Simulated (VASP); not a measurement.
# CaF2 (Fluorite): how numerical settings change the zone-centre modes, part 3 of 3

Aim: test the modes of CaF2 (Fluorite) against the numerical settings. The starting structure is a measured crystal structure from the Crystallography Open Database.

VASP 6.6.1.

Results so far: reference T2g 339.5 cm⁻¹; a 4×4×4 mesh T2g 339.6 cm⁻¹; a cutoff of 400 eV T2g 345.1 cm⁻¹.

### 5. Modes with a 10×10×10 mesh

Level of this step: LDA; plane waves and PAW (Ca_sv, F) (VASP).

Against step 2 the input has a 10×10×10 mesh.

File INCAR:

```
SYSTEM = CaF2
PREC = Accurate
ENCUT = 520
EDIFF = 1E-08
NELM = 100
ISMEAR = 0
SIGMA = 0.03
LREAL = .FALSE.
ALGO = Normal
GGA = CA
NBANDS = 18
LORBIT = 11
LWAVE = .FALSE.
LCHARG = .FALSE.
KPAR = 2
IBRION = 8
LEPSILON = .TRUE.
ISIF = 2
```

File POSCAR:

```
CaF2
1.0
    0.0000000000      2.6685766501      2.6685766501
    2.6685766501      0.0000000000      2.6685766501
    2.6685766501      2.6685766501      0.0000000000
Ca F
1 2
Direct
    0.0000000000      0.0000000000      0.0000000000
    0.7500000000      0.7500000000      0.7500000000
    0.2500000000      0.2500000000      0.2500000000
```

File KPOINTS:

```
Automatic mesh
0
Gamma
10 10 10
0 0 0
```

Potentials, in the order of the species: Ca_sv and F (LDA family, release 64).

Started as:

```console
$ mpirun -np 2 vasp_std
```

The program printed:

```text
[... set-up lines as in an earlier step ...]
 entering main loop
       N       E                     dE             d eps       ncg     rms          rms(c)
DAV:   1     0.212581409392E+03    0.21258E+03   -0.13757E+04  1692   0.137E+03
DAV:   2    -0.960198463775E+01   -0.22218E+03   -0.21615E+03  2084   0.361E+02
DAV:   3    -0.199263889876E+02   -0.10324E+02   -0.10297E+02  1794   0.838E+01
DAV:   4    -0.202845173883E+02   -0.35813E+00   -0.35773E+00  2862   0.127E+01
[...]
DAV:  13    -0.190072060374E+02   -0.11616E-06   -0.12787E-06  1884   0.110E-02    0.229E-03
DAV:  14    -0.190072059535E+02    0.83915E-07   -0.44630E-07  1884   0.488E-03    0.271E-04
DAV:  15    -0.190072059538E+02   -0.25648E-09   -0.47554E-09  1144   0.781E-04
   1 F= -.19007206E+02 E0= -.19007206E+02  d E =-.939240E-39
 Linear response reoptimize wavefunctions to high precision
DAV:   1    -0.190072059538E+02   -0.40927E-11   -0.13825E-09  1390   0.374E-04
DAV:   2    -0.190072059538E+02   -0.10004E-10   -0.40446E-10   886   0.142E-04
 Linear response G [H, r] |phi>, progress :
  Direction:   1
[...]
RMM:  24    -0.404413628534E+00   -0.38305E-08   -0.64474E-08  6725   0.947E-05    0.114E-05
 first order change of Fermi-energy  -0.47301E-05
 force on displaced ion       1 direction 1 :  -5.711   0.000   0.000
 Born effective charge ion    1 direction 1 :   2.376   0.000   0.000
 Linear response progress:
  Degree of freedom:   2/  2
       N       E                     dE             d eps       ncg     rms          rms(c)
RMM:   1    -0.535350768874E+00   -0.53535E+00    0.48896E-01 12277   0.449E+00
RMM:   2    -0.522235122640E+00    0.13116E-01   -0.14489E-02 10286   0.920E-01    0.890E-02
RMM:   3    -0.523529308106E+00   -0.12942E-02   -0.14195E-03 12530   0.206E-01    0.459E-02
RMM:   4    -0.525172855856E+00   -0.16435E-02   -0.61415E-04 12283   0.131E-01    0.993E-03
[...]
RMM:  14    -0.525283600428E+00   -0.39499E-07   -0.42433E-08 16083   0.373E-05    0.372E-06
RMM:  15    -0.525283622088E+00   -0.21660E-07    0.49364E-09 16003   0.190E-05    0.106E-06
RMM:  16    -0.525283614689E+00    0.73994E-08   -0.22212E-09 15457   0.978E-06    0.170E-06
 first order change of Fermi-energy   0.57295E-04
 force on displaced ion       2 direction 1 :  -5.453  -0.000  -0.000
 Born effective charge ion    2 direction 1 :  -1.189   0.000   0.000
 Born effective charges drift removed
 Linear response finished
```

The job ended after 7.8 min (2 MPI ranks of Intel Xeon Platinum 8488C (Sapphire Rapids), shared host; peak memory 0.98 GiB).

From OUTCAR (step 5):

```text
  Total       -0.0068634     -0.0068634     -0.0068634      0.0000000     -0.0000000      0.0000000
  in kB       -0.2893203     -0.2893203     -0.2893203      0.0000000     -0.0000000      0.0000000
  external PRESSURE =      -0.2893203 kB  Pullay stress =       0.0000000 kB

 POSITION                                       TOTAL-FORCE (eV/Angst)
 -----------------------------------------------------------------------------------
      0.00000      0.00000      0.00000        -0.000000     -0.000000     -0.000000
      4.00286      4.00286      4.00286        -0.000000     -0.000000     -0.000000
      1.33429      1.33429      1.33429         0.000000      0.000000      0.000000
 -----------------------------------------------------------------------------------
    total drift:                                0.000000      0.000000      0.000000

 MACROSCOPIC STATIC DIELECTRIC TENSOR (including local field effects in DFT)
 ------------------------------------------------------
           2.358855    -0.000000     0.000000
          -0.000000     2.358855    -0.000000
           0.000000    -0.000000     2.358855
 ------------------------------------------------------

 MACROSCOPIC STATIC DIELECTRIC TENSOR IONIC CONTRIBUTION
 ------------------------------------------------------
           4.714023     0.000000    -0.000000
          -0.000000     4.714023     0.000000
          -0.000000    -0.000000     4.714023
 ------------------------------------------------------

[... 1 part as in an earlier step ...]

[... 1 further part left out ...]
```

With a 10×10×10 mesh the modes are T2g 339.6, T1u 282.0 cm⁻¹; the largest shift is +0.1 cm⁻¹, in T2g, from the reference.

### 6. Modes with finite displacements

Against step 2 the input has IBRION = 6, NFREE = 2, POTIM = 0.015 and no LEPSILON (also changed: NSW).

Changes to INCAR since step 5:

```diff
@@ -15,4 +15,6 @@
 KPAR = 2
-IBRION = 8
-LEPSILON = .TRUE.
+IBRION = 6
+NFREE = 2
+POTIM = 0.015
+NSW = 1
 ISIF = 2
```

POSCAR is that of step 5.

File KPOINTS:

```
Automatic mesh
0
Gamma
8 8 8
0 0 0
```

Started as:

```console
$ mpirun -np 2 vasp_std
```

The program printed:

```text
[... set-up lines as in an earlier step ...]
 entering main loop
       N       E                     dE             d eps       ncg     rms          rms(c)
[... 15 cycles as in an earlier step ...]
   1 F= -.19007348E+02 E0= -.19007348E+02  d E =-.204624E-30
[...]
2 F= -.19006705E+02 E0= -.19006705E+02  d E =-.207234E-30
[...]
3 F= -.19006705E+02 E0= -.19006705E+02  d E =-.206470E-30
[...]
4 F= -.19006734E+02 E0= -.19006734E+02  d E =-.228854E-30
[...]
5 F= -.19006734E+02 E0= -.19006734E+02  d E =-.225834E-30
 Finite differences progress:
  Degree of freedom:   2/  2
  Displacement:        2/  2
  Total:               4/  4
```

Run time: 87 s. Hardware: 2 MPI ranks; peak memory 0.42 GiB; 2.9 min of CPU time.

From OUTCAR (step 6):

```text
  Total       -0.0019949     -0.0034659     -0.0034659      0.0000000     -0.0537238      0.0000000
  in kB       -0.0840956     -0.1461012     -0.1461012      0.0000000     -2.2646889      0.0000000
  external PRESSURE =      -0.1254327 kB  Pullay stress =       0.0000000 kB

 POSITION                                       TOTAL-FORCE (eV/Angst)
 -----------------------------------------------------------------------------------
      0.00000      0.00000      0.00000        -0.042756      0.000000      0.000000
      3.98786      4.00286      4.00286         0.081804      0.000000      0.000000
      1.33429      1.33429      1.33429        -0.039048      0.000000      0.000000
 -----------------------------------------------------------------------------------
    total drift:                                0.000001     -0.000000     -0.000001

  FREE ENERGIE OF THE ION-ELECTRON SYSTEM (eV)
  ---------------------------------------------------
  free  energy   TOTEN  =       -19.0067343831 eV

  energy  without entropy=      -19.0067343831  energy(sigma->0) =      -19.00673438

[... 2 parts as in an earlier step ...]

[... 1 further part left out ...]
[key lines of the parts left out:]
E-fermi :  -0.7300
```

The last energy, forces and stress in OUTCAR belong to the last displaced cell, not to that of POSCAR.

With finite displacements the modes are T2g 339.4, T1u 281.9 cm⁻¹; the largest shift is -0.1 cm⁻¹, in T2g, from the reference.

### 7. All runs side by side

| run | T2g | T1u | method | core minutes |
| --- | --- | --- | --- | --- |
| reference | 339.5 | 282.0 | perturbation theory | 10.7 |
| a 4×4×4 mesh | 339.6 | 281.9 | perturbation theory | 2.87 |
| a cutoff of 400 eV | 345.1 | 284.3 | perturbation theory | 8.64 |
| a 10×10×10 mesh | 339.6 | 282.0 | perturbation theory | 15.5 |
| finite displacements | 339.4 | 281.9 | finite displacements | 2.9 |

Modes are in cm⁻¹, degenerate ones as one, matched between runs by symmetry and order. A number in brackets counts the listed modes of one symmetry from the lowest. The symmetry labels come from an automatic analysis and can be wrong where levels nearly coincide. Core minutes are wall time times ranks of the run shown, on a shared host.

### 8. Outcome

| Property | Result |
| --- | --- |
| T2g, reference | 339.5 cm⁻¹ |
| T1u, reference | 282.0 cm⁻¹ |
| T2g, a 4×4×4 mesh | 339.6 cm⁻¹ |
| T1u, a 4×4×4 mesh | 281.9 cm⁻¹ |
| T2g, a cutoff of 400 eV | 345.1 cm⁻¹ |
| T1u, a cutoff of 400 eV | 284.3 cm⁻¹ |
| T2g, a 10×10×10 mesh | 339.6 cm⁻¹ |
| T1u, a 10×10×10 mesh | 282.0 cm⁻¹ |
| T2g, finite displacements | 339.4 cm⁻¹ |
| T1u, finite displacements | 281.9 cm⁻¹ |

**Reading.** The largest change comes with a cutoff of 400 eV: +5.6 cm⁻¹ in T2g. On finer settings the modes change by up to +0.1 cm⁻¹ in T2g with a 10×10×10 mesh. Other changes move the modes by more: +5.6 cm⁻¹ in T2g with a cutoff of 400 eV. The dielectric constants and Born charges in the logs aren't compared here; at a small gap they can be far off, and in a run without a gap they mean nothing. The frequencies are harmonic, and the splitting of polar modes by their long-range field is left out. Further runs on this material are not shown.

[Lines on the potential files, build, host, timing and source positions are cut from VASP's logs without a mark.]

[Logs are printed without paths, hosts, clocks, repeated set-up lines and the standing remarks that a program may print on its own settings, such as how far it seeks lower states.]

[Hosts, paths, dates, database ids (printed as entryN), source tags and the programs' standing remarks are cut or masked in the printed files.]
